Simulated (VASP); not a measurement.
**What goes wrong when PIr2 is relaxed with a bad input**

Some relaxations of PIr2 get a fault in the input on purpose. Which of them show, and how? The starting structure is a measured crystal structure from the Crystallography Open Database.

Main program and level: VASP 6.6.1; Kohn-Sham DFT with plane waves and PAW; PBEsol.

The database entry behind the starting cell differs from later determinations by our own check (0.1 to 0.3 % short, probably kX units), so it need not match the best structure at ambient conditions.

## Step 1: The starting structure

It takes space group Fm-3m (No. 225, cubic). The conventional cell has a = 5.535 Å, b = 5.535 Å, c = 5.535 Å, α = 90.00°, β = 90.00°, γ = 90.00°. Nearest to Ir lie 4 P at 2.40 Å. Nearest to P lie 8 Ir at 2.40 Å. Farther neighbours are not listed.

As a file:

```cif
data_structure
_symmetry_space_group_name_H-M 'P 1'
_symmetry_Int_Tables_number 1
_cell_length_a 3.9138
_cell_length_b 3.9138
_cell_length_c 3.9138
_cell_angle_alpha 60.000
_cell_angle_beta 60.000
_cell_angle_gamma 60.000
_cell_volume 42.39
loop_
_atom_site_label
_atom_site_type_symbol
_atom_site_fract_x
_atom_site_fract_y
_atom_site_fract_z
_atom_site_occupancy
Ir1 Ir 0.75000 0.75000 0.75000 1
Ir2 Ir 0.25000 0.25000 0.25000 1
P3 P 0.00000 0.00000 0.00000 1
```

## Step 2: Reference relaxation

INCAR reads:

```
SYSTEM = PIr2
PREC = Accurate
ENCUT = 450
EDIFF = 1E-06
NELM = 100
ISMEAR = 1
SIGMA = 0.1
LREAL = .FALSE.
ALGO = Normal
GGA = PS
NBANDS = 17
LORBIT = 11
LWAVE = .FALSE.
LCHARG = .FALSE.
KPAR = 2
IBRION = 2
NSW = 50
ISIF = 3
EDIFFG = -0.01
```

POSCAR reads:

```
PIr2
1.0
    0.0000000000      2.7675000000      2.7675000000
    2.7675000000      0.0000000000      2.7675000000
    2.7675000000      2.7675000000      0.0000000000
Ir P
2 1
Direct
    0.7500000000      0.7500000000      0.7500000000
    0.2500000000      0.2500000000      0.2500000000
    0.0000000000      0.0000000000      0.0000000000
```

KPOINTS reads:

```
Automatic mesh
0
Gamma
8 8 8
0 0 0
```

PAW data sets: Ir and P (PBE family, release 64).

Started as:

```bash
$ mpirun -np 2 vasp_std
```

The log of the run:

```text
[banner, memory and clock lines left out]
running    2 mpi-ranks, on    1 nodes
 distrk:  each k-point on    1 cores,    2 groups
 distr:  one band on    1 cores,    1 groups

 POSCAR found type information on POSCAR IrP
 POSCAR found :  2 types and       3 ions
|                                                                             |
|               ----> ADVICE to this user running VASP <----                  |
|                                                                             |
|     You enforced a specific xc type in the INCAR file but a different       |
|     [... a line on the potential file left out ...]
|     I HOPE YOU KNOW WHAT YOU ARE DOING!                                     |
|                                                                             |

 LDA part: xc-table for (Slater+PW92), standard interpolation
 POSCAR, INCAR and KPOINTS ok, starting setup
 FFT: planning ... GRIDC
 FFT: planning ... GRID_SOFT
 FFT: planning ... GRID
 WAVECAR not read
 entering main loop
       N       E                     dE             d eps       ncg     rms          rms(c)
DAV:   1     0.167270811402E+03    0.16727E+03   -0.93655E+03   986   0.111E+03
DAV:   2    -0.187018000462E+02   -0.18597E+03   -0.17675E+03   988   0.331E+02
DAV:   3    -0.276841134389E+02   -0.89823E+01   -0.88126E+01  1316   0.766E+01
DAV:   4    -0.278567053740E+02   -0.17259E+00   -0.17227E+00  1209   0.109E+01
DAV:   5    -0.278603116706E+02   -0.36063E-02   -0.36056E-02  1389   0.144E+00    0.250E+01
DAV:   6    -0.268273006041E+02    0.10330E+01   -0.30861E+00  1434   0.194E+01    0.949E+00
DAV:   7    -0.267341985296E+02    0.93102E-01   -0.98666E-02  1098   0.245E+00    0.471E+00
DAV:   8    -0.267064700664E+02    0.27728E-01   -0.36659E-02  1215   0.110E+00    0.675E-01
DAV:   9    -0.267059461350E+02    0.52393E-03   -0.33002E-03  1175   0.405E-01    0.381E-01
DAV:  10    -0.267057970404E+02    0.14909E-03   -0.41644E-04  1298   0.227E-01    0.739E-02
DAV:  11    -0.267057752629E+02    0.21778E-04   -0.40582E-05  1183   0.508E-02    0.328E-02
DAV:  12    -0.267057748394E+02    0.42349E-06   -0.48835E-06  1272   0.133E-02
   1 F= -.26705775E+02 E0= -.26706419E+02  d E =-.267058E+02
 curvature:   0.00 expect dE= 0.000E+00 dE for cont linesearch  0.000E+00
 trial: gam= 0.00000 g(F)=  0.443E-48 g(S)=  0.254E-02 ort = 0.000E+00 (trialstep = 0.100E+01)
 search vector abs. value=  0.254E-02
 bond charge predicted
       N       E                     dE             d eps       ncg     rms          rms(c)
DAV:   1    -0.267193045408E+02   -0.13529E-01   -0.47184E-01  1015   0.868E+00    0.126E+00
DAV:   2    -0.267044813768E+02    0.14823E-01   -0.44335E-02  1103   0.253E+00    0.304E-01
DAV:   3    -0.267035260819E+02    0.95529E-03   -0.19088E-03  1146   0.339E-01    0.165E-01
DAV:   4    -0.267033454881E+02    0.18059E-03   -0.72461E-04  1033   0.146E-01    0.454E-02
DAV:   5    -0.267033429234E+02    0.25647E-05   -0.75064E-05  1255   0.814E-02    0.276E-02
DAV:   6    -0.267033421525E+02    0.77090E-06   -0.20555E-05  1356   0.479E-02    0.107E-02
DAV:   7    -0.267033410777E+02    0.10748E-05   -0.37302E-06  1195   0.227E-02    0.244E-03
DAV:   8    -0.267033410645E+02    0.13119E-07   -0.30999E-07   539   0.442E-03
   2 F= -.26703341E+02 E0= -.26703974E+02  d E =0.243377E-02
 trial-energy change:    0.002434  1 .order    0.002393   -0.002541    0.007327
 step:   0.2528(harm=  0.2575)  dis= 0.00000  next Energy=   -26.706095 (dE=-0.321E-03)
 bond charge predicted
       N       E                     dE             d eps       ncg     rms          rms(c)
DAV:   1    -0.267147346568E+02   -0.11394E-01   -0.26375E-01  1010   0.649E+00    0.989E-01
DAV:   2    -0.267067388287E+02    0.79958E-02   -0.22796E-02  1101   0.181E+00    0.215E-01
DAV:   3    -0.267061733506E+02    0.56548E-03   -0.13182E-03  1253   0.300E-01    0.983E-02
DAV:   4    -0.267060871717E+02    0.86179E-04   -0.32510E-04  1058   0.946E-02    0.328E-02
DAV:   5    -0.267060879967E+02   -0.82497E-06   -0.41928E-05  1242   0.711E-02    0.211E-02
DAV:   6    -0.267060900903E+02   -0.20936E-05   -0.11066E-05  1325   0.370E-02    0.786E-03
DAV:   7    -0.267060903837E+02   -0.29341E-06   -0.13074E-06   546   0.150E-02
   3 F= -.26706090E+02 E0= -.26706732E+02  d E =-.315544E-03
 curvature:  -0.13 expect dE=-0.157E-07 dE for cont linesearch -0.157E-07
 trial: gam=-0.00688 g(F)=  0.131E-47 g(S)=  0.122E-06 ort = 0.176E-04 (trialstep = 0.851E+00)
 search vector abs. value=  0.106E-09
 reached required accuracy - stopping structural energy minimisation
```

Wall time 14 s (2 MPI ranks of AMD EPYC 9R14 (Zen 4), shared host); peak memory 0.28 GiB.

The logs omit lines about the potential files and the build; timing stands in the text.

From OUTCAR (step 2):

```text
ion  position               nearest neighbor table
   1  0.750  0.750  0.750-   3 2.40   3 2.40   3 2.40   3 2.40   2 2.77   2 2.77   2 2.77   2 2.77
                             2 2.77   2 2.77
   2  0.250  0.250  0.250-   3 2.40   3 2.40   3 2.40   3 2.40   1 2.77   1 2.77   1 2.77   1 2.77
                             1 2.77   1 2.77
   3  0.000  0.000  0.000-   1 2.40   1 2.40   1 2.40   1 2.40   2 2.40   2 2.40   2 2.40   2 2.40

  LATTYP: Found a face centered cubic cell.
 ALAT       =     5.5350000000

 Subroutine GETGRP returns: Found 48 space group operations
 (whereof 48 operations were pure point group operations)

The static configuration has the point symmetry O_h .

 Found     29 irreducible k-points:

   k-points           NKPTS =     29   k-points in BZ     NKDIM =     29   number of bands    NBANDS=     17

   dimension x,y,z NGX =    28 NGY =   28 NGZ =   28
   dimension x,y,z NGXF=    56 NGYF=   56 NGZF=   56

   ENCUT  =  450.0 eV  33.07 Ry    5.75 a.u.   6.77  6.77  6.77*2*pi/ulx,y,z

   NELECT =      23.0000    total number of electrons

 k-points in reciprocal lattice and weights: Automatic mesh
   0.00000000  0.00000000  0.00000000       0.002
   0.12500000  0.00000000  0.00000000       0.016
   0.25000000  0.00000000  0.00000000       0.016
   0.37500000  0.00000000  0.00000000       0.016
   0.50000000  0.00000000  0.00000000       0.008
   0.12500000  0.12500000  0.00000000       0.012
   0.25000000  0.12500000  0.00000000       0.047
   0.37500000  0.12500000  0.00000000       0.047
   0.50000000  0.12500000  0.00000000       0.047
[...]
-0.37500000  0.50000000  0.12500000       0.023
  -0.25000000  0.50000000  0.25000000       0.012

 average (electrostatic) potential at core
       1 -48.4382       2 -48.4382       3 -80.1484

 E-fermi :   9.7589

 k-point     1 :       0.0000    0.0000    0.0000
  band No.  band energies     occupation
    ...
      5       3.8276      2.00000
      6       3.8276      2.00000
      7       9.2494      2.00000
      8       9.2494      2.00000
      9       9.2494      2.00000
     10      10.2072     -0.00000
     11      11.3885     -0.00000
     12      11.3885     -0.00000
     13      14.2205      0.00000
     14      14.2205      0.00000
    ...

 k-point     2 :       0.1250    0.0000    0.0000
  band No.  band energies     occupation
    ...
      5       4.0032      2.00000
      6       4.0032      2.00000
      7       8.8346      2.00000
      8       8.9804      2.00000
      9       8.9804      2.00000
     10      10.6392     -0.00000
     11      10.6392     -0.00000
     12      10.7029     -0.00000
     13      12.7473      0.00000
     14      14.0900      0.00000
    ...

 k-point     3 :       0.2500    0.0000    0.0000
  band No.  band energies     occupation
    ...
      7       7.9304      2.00000
      8       8.2445      2.00000
      9       8.2445      2.00000
     10       9.3179      2.00000
     11       9.3179      2.00000
     12      10.2132     -0.00000
     13      11.9633      0.00000
     14      14.1040      0.00000
     15      14.1040      0.00000
     16      15.7207      0.00000
    ...

  Total        0.0015893      0.0015893      0.0015893      0.0000000      0.0000000      0.0000000
  in kB        0.0598985      0.0598985      0.0598985      0.0000000      0.0000000      0.0000000
  external PRESSURE =       0.0598985 kB  Pullay stress =       0.0000000 kB

  energy-cutoff  :      450.00
  volume of cell :       42.51
      direct lattice vectors                 reciprocal lattice vectors
     0.000000000  2.770082046  2.770082046    -0.180500069  0.180500069  0.180500069
     2.770082046  0.000000000  2.770082046     0.180500069 -0.180500069  0.180500069
     2.770082046  2.770082046 -0.000000000     0.180500069  0.180500069 -0.180500069

 POSITION                                       TOTAL-FORCE (eV/Angst)
 -----------------------------------------------------------------------------------
      4.15512      4.15512      4.15512         0.000000      0.000000      0.000000
      1.38504      1.38504      1.38504        -0.000000     -0.000000     -0.000000
      0.00000      0.00000      0.00000         0.000000     -0.000000      0.000000
 -----------------------------------------------------------------------------------
    total drift:                                0.000000      0.000000     -0.000000

  FREE ENERGIE OF THE ION-ELECTRON SYSTEM (eV)
  ---------------------------------------------------
  free  energy   TOTEN  =       -26.7060903837 eV

  energy  without entropy=      -26.7080152449  energy(sigma->0) =      -26.70673200

 reached required accuracy - stopping structural energy minimisation

 total charge
# of ion       s       p       d       tot
------------------------------------------
    1        0.629   0.701   7.271   8.601
    2        0.629   0.701   7.271   8.601
    3        0.948   1.390   0.000   2.338
--------------------------------------------------
tot          2.206   2.793  14.542  19.541

[... 3 further parts left out ...]
```

CONTCAR:

```
PIr2
   1.00000000000000
     0.0000000000000000    2.7700820460650735    2.7700820460650735
     2.7700820460650735    0.0000000000000000    2.7700820460650735
     2.7700820460650735    2.7700820460650735   -0.0000000000000000
  Ir              P
     2     1
Direct
     0.7500000000000000    0.7500000000000000    0.7500000000000000
     0.2500000000000000    0.2500000000000000    0.2500000000000000
     0.0000000000000000    0.0000000000000000    0.0000000000000000
```

This run has no spin polarisation. Its electron count is odd, so without a moment it is a metal by construction. The PAW data sets were made with PBE, which is usual practice but a small mismatch for other functionals. The run keeps the 48 symmetry operations of its start, so it cannot find a distortion of lower symmetry.

The reference relaxation ends at 14.171 Å³ an atom. Pressures at 0.985 and 1.015 times this volume, from two more relaxations that aren't shown, give a bulk modulus of 306.8 GPa.

## Step 3: Relaxation with a smearing far too wide

A slip made on purpose: a smearing far too wide. Against step 2 the input has ISMEAR = 0 and SIGMA = 2 (also changed: NELM).

Changes to INCAR since step 2:

```diff
@@ -4,5 +4,5 @@
 EDIFF = 1E-06
-NELM = 100
-ISMEAR = 1
-SIGMA = 0.1
+NELM = 60
+ISMEAR = 0
+SIGMA = 2
 LREAL = .FALSE.
```

POSCAR is that of step 2.

KPOINTS is that of step 2.

Started as:

```bash
$ mpirun -np 2 vasp_std
```

The log of the run:

```text
[banner, memory and clock lines left out]
running    2 mpi-ranks, on    1 nodes
[...]
[... a notice as in an earlier step ...]

 LDA part: xc-table for (Slater+PW92), standard interpolation
 POSCAR, INCAR and KPOINTS ok, starting setup
[...]
entering main loop
       N       E                     dE             d eps       ncg     rms          rms(c)
DAV:   1     0.166118726503E+03    0.16612E+03   -0.93655E+03   986   0.111E+03
DAV:   2    -0.199073459374E+02   -0.18603E+03   -0.17669E+03   988   0.331E+02
DAV:   3    -0.291103781855E+02   -0.92030E+01   -0.89446E+01  1316   0.767E+01
DAV:   4    -0.292895288054E+02   -0.17915E+00   -0.17861E+00  1209   0.110E+01
[...]
DAV:  11    -0.280460689824E+02    0.92436E-05   -0.31668E-05  1286   0.523E-02    0.280E-02
DAV:  12    -0.280460678615E+02    0.11209E-05   -0.52733E-06  1259   0.148E-02    0.659E-03
DAV:  13    -0.280460675836E+02    0.27795E-06   -0.28450E-07   598   0.456E-03
   1 F= -.28046068E+02 E0= -.26428662E+02  d E =-.280461E+02
[... from here on, the cycles between the ionic steps are left out ...]
   2 F= -.27814097E+02 E0= -.25658275E+02  d E =0.231971E+00
   3 F= -.28118924E+02 E0= -.26336565E+02  d E =-.728562E-01
   4 F= -.28119022E+02 E0= -.26342230E+02  d E =-.729543E-01
[...]
reached required accuracy - stopping structural energy minimisation
```

It took 19 s on 2 MPI ranks; peak memory 0.29 GiB; 37 s of CPU time.

OUTCAR, selected parts (step 3):

```text
  Total       -0.0060293     -0.0060293     -0.0060293      0.0000000     -0.0000000     -0.0000000
  in kB       -0.2174345     -0.2174345     -0.2174345      0.0000000     -0.0000000     -0.0000000
  external PRESSURE =      -0.2174345 kB  Pullay stress =       0.0000000 kB

 POSITION                                       TOTAL-FORCE (eV/Angst)
 -----------------------------------------------------------------------------------
      4.21662      4.21662      4.21662         0.000000      0.000000     -0.000000
      1.40554      1.40554      1.40554        -0.000000     -0.000000      0.000000
      0.00000      0.00000      0.00000        -0.000000      0.000000     -0.000000
 -----------------------------------------------------------------------------------
    total drift:                                0.000000      0.000000     -0.000000

  FREE ENERGIE OF THE ION-ELECTRON SYSTEM (eV)
  ---------------------------------------------------
  free  energy   TOTEN  =       -28.1190218896 eV

  energy  without entropy=      -24.5654386004  energy(sigma->0) =      -26.34223025

[... 2 parts as in an earlier step ...]

[... 2 further parts left out ...]
[key lines of the parts left out:]
E-fermi :   9.5775
```

With a smearing far too wide the cell ends at 14.809 Å³ an atom, +4.51 % from the reference; the bulk modulus is 228.9 GPa against 306.8 GPa.

## Step 4: Relaxation with a functional's name that the tag doesn't take

A slip made on purpose: a functional's name that the tag doesn't take. Against step 2 the input has GGA = PBESOL (also changed: NELM).

Changes to INCAR since step 3:

```diff
@@ -5,7 +5,7 @@
 NELM = 60
-ISMEAR = 0
-SIGMA = 2
+ISMEAR = 1
+SIGMA = 0.1
 LREAL = .FALSE.
 ALGO = Normal
-GGA = PS
+GGA = PBESOL
 NBANDS = 17
```

POSCAR is that of step 3.

KPOINTS is that of step 3.

Started as:

```bash
$ mpirun -np 2 vasp_std
```

The log of the run:

```text
[banner, memory and clock lines left out]
running    2 mpi-ranks, on    1 nodes
[...]
|                                                                             |
|     EEEEEEE  RRRRRR   RRRRRR   OOOOOOO  RRRRRR      ###     ###     ###     |
|     E        R     R  R     R  O     O  R     R     ###     ###     ###     |
|     E        R     R  R     R  O     O  R     R     ###     ###     ###     |
|     EEEEE    RRRRRR   RRRRRR   O     O  RRRRRR       #       #       #      |
|     E        R   R    R   R    O     O  R   R                               |
|     E        R    R   R    R   O     O  R    R      ###     ###     ###     |
|     EEEEEEE  R     R  R     R  OOOOOOO  R     R     ###     ###     ###     |
|                                                                             |
|     Error: One of the selected functionals does not exist.                  |
|                                                                             |
|       ---->  I REFUSE TO CONTINUE WITH THIS SICK JOB ... BYE!!! <----       |
|                                                                             |

1
1
```

The job ended after 1.8 s (2 MPI ranks).

VASP stopped with this message: “Error: One of the selected functionals does not exist”.

## Step 5: Relaxation with a cutoff far too low

A slip made on purpose: a cutoff far too low. Against step 2 the input has PREC = Normal and ENCUT = 140 (also changed: NELM).

Changes to INCAR since step 4:

```diff
@@ -1,4 +1,4 @@
 SYSTEM = PIr2
-PREC = Accurate
-ENCUT = 450
+PREC = Normal
+ENCUT = 140
 EDIFF = 1E-06
@@ -9,3 +9,3 @@
 ALGO = Normal
-GGA = PBESOL
+GGA = PS
 NBANDS = 17
```

POSCAR is that of step 4.

KPOINTS is that of step 4.

Started as:

```bash
$ mpirun -np 2 vasp_std
```

The log of the run:

```text
[... set-up lines as in an earlier step ...]
 entering main loop
       N       E                     dE             d eps       ncg     rms          rms(c)
DAV:   1     0.204221270391E+02    0.20422E+02   -0.48516E+03  1078   0.415E+02
DAV:   2    -0.266948584322E+02   -0.47117E+02   -0.45592E+02  1198   0.129E+02
DAV:   3    -0.274632699490E+02   -0.76841E+00   -0.76355E+00  1218   0.153E+01
DAV:   4    -0.274664689177E+02   -0.31990E-02   -0.31975E-02  1229   0.103E+00
[...]
DAV:  10    -0.248455435762E+02    0.19451E-03   -0.52702E-04  1169   0.149E-01    0.905E-02
DAV:  11    -0.248455351059E+02    0.84703E-05   -0.12256E-05  1146   0.241E-02    0.249E-02
DAV:  12    -0.248455347871E+02    0.31883E-06   -0.12469E-06   927   0.720E-03
   1 F= -.24845535E+02 E0= -.24845556E+02  d E =-.248455E+02
[...]
-----------------------------------------------------------------------------
|                                                                             |
|     EEEEEEE  RRRRRR   RRRRRR   OOOOOOO  RRRRRR      ###     ###     ###     |
[...]
|     E        R   R    R   R    O     O  R   R                               |
|     E        R    R   R    R   O     O  R    R      ###     ###     ###     |
|     EEEEEEE  R     R  R     R  OOOOOOO  R     R     ###     ###     ###     |
|                                                                             |
|     Orbital orthonormalization failed in the inversion of matrix            |
|     LAPACK: Routine ZPOTRF failed! kpoint: 1 spin: 1                        |
|                                                                             |
|     Possible solutions for this issue are:                                  |
|     - Please check whether the atoms are too close to each other.           |
|     - Decreasing POTIM might help during relaxations or MDs.                |
|     - Deleting CHGCAR or WAVECAR if incompatible with the structure.        |
|     - Try calculating without symmetrizing (ISYM = 0 or ISYM = -1).         |
|     - As last resort: using a different PAW for some of the atoms.          |
|                                                                             |
|       ---->  I REFUSE TO CONTINUE WITH THIS SICK JOB ... BYE!!! <----       |
|                                                                             |
 -----------------------------------------------------------------------------

1
1
```

The job ended after 3.4 s (2 MPI ranks).

VASP stopped with this message: “Orbital orthonormalization failed in the inversion of matrix LAPACK: Routine ZPOTRF failed! kpoint: 1 spin: 1”.

[end of part 1 of 2]

[Lines on the potential files, build, host, timing and source positions are cut from VASP's logs without a mark.]

[Logs are printed without paths, hosts, clocks, repeated set-up lines and the standing remarks that a program may print on its own settings, such as how far it seeks lower states.]

[Hosts, paths, dates, database ids (printed as entryN), source tags and the programs' standing remarks are cut or masked in the printed files.]
